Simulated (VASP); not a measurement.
# RbEuCl3 (Pm-3m) in VASP: single point with PBEsol+U

Aim: the single point of RbEuCl3 with PBEsol+U.

All numbers are computed with VASP 6.6.1; they aren't measurements. Logs are shortened: lines on timing, memory, paths and dates and some standing lists are left out, and cuts for length are marked.

## Step 1: The cell of the first run

The structure is cubic, space group Pm-3m (No. 221). Conventional cell: a = 5.656 Å, b = 5.656 Å, c = 5.656 Å, α = 90.00°, β = 90.00°, γ = 90.00°. Within 5.2 Å of Rb (site symmetry m-3m) lie 12 Cl at 4.00 Å and 8 Eu at 4.90 Å. Within 3.7 Å of Eu (site symmetry m-3m) lie 6 Cl at 2.83 Å. Within 3.7 Å of Cl (site symmetry 4/mmm) lie 2 Eu at 2.83 Å.

## Step 2: Single point, PBEsol+U, collinear spin, ferromagnetic start

Input file INCAR:

```
  ALGO = Normal
  EDIFF = 1E-6
  ENCUT = 600
  GGA = PS
  GGA_COMPAT = False
  ISIF = 2
  ISMEAR = -1
  ISPIN = 2
  LASPH = True
  LCHARG = False
  LDAU = True
  LDAUJ = 0 0 0
  LDAUL = -1 3 -1
  LDAUPRINT = 1
  LDAUTYPE = 2
  LDAUU = 0 8 0
  LMAXMIX = 6
  LORBIT = 11
  LREAL = False
  LWAVE = False
  MAGMOM = 0 4.9 0 0 0
  NBANDS = 36
  NELM = 200
  PREC = Accurate
  SIGMA = 0.1
```

Input file KPOINTS:

```
k-points
0
Gamma
  4 4 4
```

Input file POSCAR:

```
RbEuCl3
1.0
    5.6558250000      0.0000000000      0.0000000000
    0.0000000000      5.6558250000      0.0000000000
    0.0000000000      0.0000000000      5.6558250000
Rb Eu Cl
1 1 3
Direct
    0.5000000000      0.5000000000      0.5000000000
    0.0000000000      0.0000000000      0.0000000000
    0.5000000000      0.0000000000      0.0000000000
    0.0000000000      0.5000000000      0.0000000000
    0.0000000000      0.0000000000      0.5000000000
```

Potentials or basis: VASP PAW PBE potentials, release 64 (Rb_sv, Eu, Cl).

Started as:

```console
$ cat potpaw_PBE.64/Rb_sv/POTCAR potpaw_PBE.64/Eu/POTCAR potpaw_PBE.64/Cl/POTCAR > POTCAR
$ mpirun -np 1 vasp_std > vasp.out
```

OUTCAR:

```text
EDIFF = 1E-6
   ENCUT = 600
   GGA = PS
   ISIF = 2
   ISMEAR = -1
   ISPIN = 2
   LASPH = True
   LORBIT = 11
   LREAL = False
   NELM = 200
   PREC = Accurate

 ion  position               nearest neighbor table
   1  0.500  0.500  0.500-   3 4.00   4 4.00   5 4.00   3 4.00   4 4.00   3 4.00   5 4.00   3 4.00
                             4 4.00   5 4.00   4 4.00   5 4.00
   2  0.000  0.000  0.000-   3 2.83   4 2.83   5 2.83   5 2.83   4 2.83   3 2.83
   3  0.500  0.000  0.000-   2 2.83   2 2.83   1 4.00   1 4.00   1 4.00   1 4.00
   4  0.000  0.500  0.000-   2 2.83   2 2.83   1 4.00   1 4.00   1 4.00   1 4.00
   5  0.000  0.000  0.500-   2 2.83   2 2.83   1 4.00   1 4.00   1 4.00   1 4.00

  LATTYP: Found a simple cubic cell.
 ALAT       =     5.6558250000

  Lattice vectors:

 A1 = (   5.6558250000,   0.0000000000,   0.0000000000)
 A2 = (   0.0000000000,   5.6558250000,   0.0000000000)
 A3 = (   0.0000000000,   0.0000000000,   5.6558250000)

Analysis of symmetry for initial positions (statically):
=====================================================================
 Subroutine PRICEL returns:
 Original cell was already a primitive cell.

 Routine SETGRP: Setting up the symmetry group for a
 simple cubic supercell.

 Subroutine GETGRP returns: Found 48 space group operations
 (whereof 48 operations were pure point group operations)
 out of a pool of 48 trial point group operations.

The static configuration has the point symmetry O_h .

Analysis of symmetry for dynamics (positions and initial velocities):
=====================================================================
 Subroutine PRICEL returns:
 Original cell was already a primitive cell.

 Routine SETGRP: Setting up the symmetry group for a
 simple cubic supercell.

 Subroutine GETGRP returns: Found 48 space group operations
 (whereof 48 operations were pure point group operations)
 out of a pool of 48 trial point group operations.

The dynamic configuration has the point symmetry O_h .

Analysis of structural, dynamic, and magnetic symmetry:
=====================================================================
 Subroutine PRICEL returns:
 Original cell was already a primitive cell.

 Routine SETGRP: Setting up the symmetry group for a
 simple cubic supercell.

 Subroutine GETGRP returns: Found 48 space group operations
 (whereof 48 operations were pure point group operations)
 out of a pool of 48 trial point group operations.

The overall configuration has the point symmetry O_h .

 Subroutine INISYM returns: Found 48 space group operations
 (whereof 48 operations are pure point group operations),
 and found     1 'primitive' translations

----------------------------------------------------------------------------------------

                                     Primitive cell

  volume of cell :     180.9205

[... 134 lines left out ...]

spin component  2

  0.0024 -0.0000  0.0012 -0.0000 -0.0000 -0.0000  0.0000
 -0.0000  0.0000  0.0000  0.0000  0.0000 -0.0000  0.0000
  0.0012  0.0000  0.0018  0.0000  0.0000  0.0000 -0.0000
 -0.0000  0.0000  0.0000  0.0034 -0.0000 -0.0000  0.0000
 -0.0000  0.0000  0.0000 -0.0000  0.0018 -0.0000 -0.0012
 -0.0000 -0.0000  0.0000 -0.0000 -0.0000  0.0008  0.0000
  0.0000  0.0000 -0.0000  0.0000 -0.0012  0.0000  0.0024

 occupancies and eigenvectors

  o =  0.0000  v =  0.0000  0.0000  0.0000  0.0000  0.0000  0.0000  0.0000  0.0000 -1.0000 -0.0000 -0.0000 -0.0000 -0.0000 -0.0000      0.0000  0.0000  0.0000  0.0000  0.0000  0.0000  0.0000  0.0000  0.0000  0.0000  0.0000  0.0000  0.0000  0.0000
  o =  0.0008  v =  0.0000  0.0000  0.0000  0.0000  0.0000  0.0000  0.0000 -0.0001  0.0000  0.0001 -0.0000 -0.0002 -1.0000 -0.0002      0.0000  0.0000  0.0000  0.0000  0.0000  0.0000  0.0000  0.0000  0.0000  0.0000  0.0000  0.0000  0.0000  0.0000
  o =  0.0008  v =  0.0000  0.0000  0.0000  0.0000  0.0000  0.0000  0.0000  0.0000 -0.0000 -0.0000 -0.0000  0.7906 -0.0003  0.6124      0.0000  0.0000  0.0000  0.0000  0.0000  0.0000  0.0000  0.0000  0.0000  0.0000  0.0000  0.0000  0.0000  0.0000
  o =  0.0008  v =  0.0000  0.0000  0.0000  0.0000  0.0000  0.0000  0.0000 -0.6124 -0.0000  0.7906 -0.0000  0.0000  0.0001  0.0000      0.0000  0.0000  0.0000  0.0000  0.0000  0.0000  0.0000  0.0000  0.0000  0.0000  0.0000  0.0000  0.0000  0.0000
  o =  0.0034  v =  0.0000  0.0000  0.0000  0.0000  0.0000  0.0000  0.0000  0.0000 -0.0000  0.0000 -0.0075 -0.6124  0.0000  0.7905      0.0000  0.0000  0.0000  0.0000  0.0000  0.0000  0.0000  0.0000  0.0000  0.0000  0.0000  0.0000  0.0000  0.0000
  o =  0.0034  v =  0.0000  0.0000  0.0000  0.0000  0.0000  0.0000  0.0000  0.0005 -0.0000  0.0004 -1.0000  0.0046  0.0000 -0.0060      0.0000  0.0000  0.0000  0.0000  0.0000  0.0000  0.0000  0.0000  0.0000  0.0000  0.0000  0.0000  0.0000  0.0000
  o =  0.0034  v =  0.0000  0.0000  0.0000  0.0000  0.0000  0.0000  0.0000  0.7906  0.0000  0.6124  0.0006  0.0000  0.0000 -0.0000      0.0000  0.0000  0.0000  0.0000  0.0000  0.0000  0.0000  0.0000  0.0000  0.0000  0.0000  0.0000  0.0000  0.0000
  o =  0.9803  v =  0.0000 -1.0000 -0.0000 -0.0000  0.0000  0.0000  0.0000  0.0000  0.0000  0.0000  0.0000  0.0000  0.0000  0.0000      0.0000  0.0000  0.0000  0.0000  0.0000  0.0000  0.0000  0.0000  0.0000  0.0000  0.0000  0.0000  0.0000  0.0000
  o =  0.9811  v = -0.6124 -0.0000  0.7906 -0.0000  0.0001  0.0006  0.0001  0.0000  0.0000  0.0000  0.0000  0.0000  0.0000  0.0000      0.0000  0.0000  0.0000  0.0000  0.0000  0.0000  0.0000  0.0000  0.0000  0.0000  0.0000  0.0000  0.0000  0.0000
  o =  0.9811  v =  0.0003  0.0000 -0.0004 -0.0000  0.6720  0.5267  0.5206  0.0000  0.0000  0.0000  0.0000  0.0000  0.0000  0.0000      0.0000  0.0000  0.0000  0.0000  0.0000  0.0000  0.0000  0.0000  0.0000  0.0000  0.0000  0.0000  0.0000  0.0000
  o =  0.9811  v = -0.0002 -0.0000  0.0003  0.0000  0.4164 -0.8501  0.3225  0.0000  0.0000  0.0000  0.0000  0.0000  0.0000  0.0000      0.0000  0.0000  0.0000  0.0000  0.0000  0.0000  0.0000  0.0000  0.0000  0.0000  0.0000  0.0000  0.0000  0.0000
  o =  0.9826  v =  0.7906 -0.0000  0.6124  0.0000 -0.0000 -0.0000  0.0000  0.0000  0.0000  0.0000  0.0000  0.0000  0.0000  0.0000      0.0000  0.0000  0.0000  0.0000  0.0000  0.0000  0.0000  0.0000  0.0000  0.0000  0.0000  0.0000  0.0000  0.0000
  o =  0.9826  v =  0.0000  0.0000  0.0000 -0.0111  0.6123 -0.0000 -0.7905  0.0000  0.0000  0.0000  0.0000  0.0000  0.0000  0.0000      0.0000  0.0000  0.0000  0.0000  0.0000  0.0000  0.0000  0.0000  0.0000  0.0000  0.0000  0.0000  0.0000  0.0000
  o =  0.9826  v =  0.0000  0.0000  0.0000 -0.9999 -0.0068 -0.0000  0.0087  0.0000  0.0000  0.0000  0.0000  0.0000  0.0000  0.0000      0.0000  0.0000  0.0000  0.0000  0.0000  0.0000  0.0000  0.0000  0.0000  0.0000  0.0000  0.0000  0.0000  0.0000

 number of electron      46.9999998 magnetization       7.0000160

 Free energy of the ion-electron system (eV)
  ---------------------------------------------------
  ext. energy  EPLUGINS =         0.00000000
  ---------------------------------------------------
  free energy    TOTEN  =       -28.75218787 eV

  energy without entropy =      -28.75218740  energy(sigma->0) =      -28.75218764

 E-fermi :   1.5858     XC(G=0):  -7.5428

 val. band max:       -0.0001083916   @ k =   0.0000   0.0000   0.0000
 cond. band min:       2.7909306161   @ k =   0.0000   0.0000   0.0000
 fundamental gap:      2.7910390077
 Fermi energy:         1.5858146439

 spin component 1

 k-point     1 :       0.0000    0.0000    0.0000
  band No.  band energies     occupation
      1     -38.4833      1.00000
      2     -26.5869      1.00000
      3     -17.5759      1.00000
      4     -17.5759      1.00000
      5     -17.5759      1.00000
      6     -14.2778      1.00000
[... 369 lines left out ...]
     34       6.1141      0.00000
     35       7.7164      0.00000
 Fermi energy:         1.5858146439

 spin component 2

 k-point     1 :       0.0000    0.0000    0.0000
  band No.  band energies     occupation
      1     -35.3555      1.00000
      2     -26.5868      1.00000
      3     -15.3592      1.00000
      4     -15.3592      1.00000
      5     -15.3592      1.00000
      6     -14.2777      1.00000
[... 369 lines left out ...]
     34       9.2149      0.00000
     35       9.3902      0.00000
 [bands above 35 left out]

------------------------ aborting loop because EDIFF is reached ----------------------------------------

  FORCE on cell =-STRESS in cart. coord.  units (eV):
  Direction    XX          YY          ZZ          XY          YZ          ZX
  --------------------------------------------------------------------------------------
  -------------------------------------------------------------------------------------
  Total       -0.9046356     -0.9046356     -0.9046356      0.0000000     -0.0000000      0.0000000
  in kB       -8.0111775     -8.0111775     -8.0111775      0.0000000     -0.0000000      0.0000000
  external PRESSURE =      -8.0111775 kB  Pullay stress =       0.0000000 kB

 VOLUME and BASIS-vectors are now :
 -----------------------------------------------------------------------------
  energy-cutoff  :      600.00
  volume of cell :      180.92
      direct lattice vectors                 reciprocal lattice vectors
     5.655825000  0.000000000  0.000000000     0.176808865  0.000000000  0.000000000
     0.000000000  5.655825000  0.000000000     0.000000000  0.176808865  0.000000000
     0.000000000  0.000000000  5.655825000     0.000000000  0.000000000  0.176808865

 POSITION                                       TOTAL-FORCE (eV/Angst)
 -----------------------------------------------------------------------------------
      2.82791      2.82791      2.82791         0.000000      0.000000      0.000000
      0.00000      0.00000      0.00000         0.000000      0.000000      0.000000
      2.82791      0.00000      0.00000         0.000000      0.000000      0.000000
      0.00000      2.82791      0.00000         0.000000      0.000000      0.000000
      0.00000      0.00000      2.82791         0.000000      0.000000      0.000000
 -----------------------------------------------------------------------------------
    total drift:                                0.000000     -0.000000      0.000000

  FREE ENERGIE OF THE ION-ELECTRON SYSTEM (eV)
  ---------------------------------------------------
  free  energy   TOTEN  =       -28.7521878731 eV

  energy  without entropy=      -28.7521874008  energy(sigma->0) =      -28.75218764

 total charge

# of ion       s       p       d       f       tot
--------------------------------------------------
    1        1.929   5.356   0.006   0.000   7.290
    2        2.022   5.771   0.221   6.876  14.890
    3        1.580   3.539   0.000   0.000   5.119
    4        1.580   3.539   0.000   0.000   5.119
    5        1.580   3.539   0.000   0.000   5.119
--------------------------------------------------
tot          8.692  21.744   0.227   6.876  37.538

 magnetization (x)

# of ion       s       p       d       f       tot
--------------------------------------------------
    1        0.000   0.000   0.000   0.000   0.000
    2       -0.014  -0.107   0.029   6.852   6.760
    3       -0.001  -0.016   0.000   0.000  -0.018
    4       -0.001  -0.016   0.000   0.000  -0.018
    5       -0.001  -0.016   0.000   0.000  -0.018
--------------------------------------------------
tot         -0.018  -0.156   0.029   6.852   6.707
```

Run time: 5.3 min. Hardware: 1 thread of Intel Xeon 8259CL, shared host; peak memory 0.49 GiB.

Results:

| Quantity | Value |
| --- | --- |
| Free energy | -28.7522 eV |
| Pressure | -0.8 GPa |
| Band gap on the k mesh | 2.79 eV |
| Net moment | 7.00 μB per cell |
| Site moments | Rb +0.00; Eu +6.76; Cl -0.02 μB |
| Valence electrons inside the program's atomic spheres | Rb 7.29; Eu 14.89; Cl 5.12 |

Eigenvalues of the final occupation matrices:
| site | spin | trace | eigenvalues |
| --- | --- | --- | --- |
| site 2 f | 1 | 6.87 | 0.98 0.98 0.98 0.98 0.98 0.98 0.98 |
| site 2 f | 2 | 0.01 | 0.00 0.00 0.00 0.00 0.00 0.00 0.00 |

Caveat: the PAW data sets were made with another functional, which shifts forces and pressure a little; spin-orbit coupling is left out, which moves the levels of the heavy elements; a cell with one magnetic atom can't hold antiferromagnetic order, which such compounds often take.
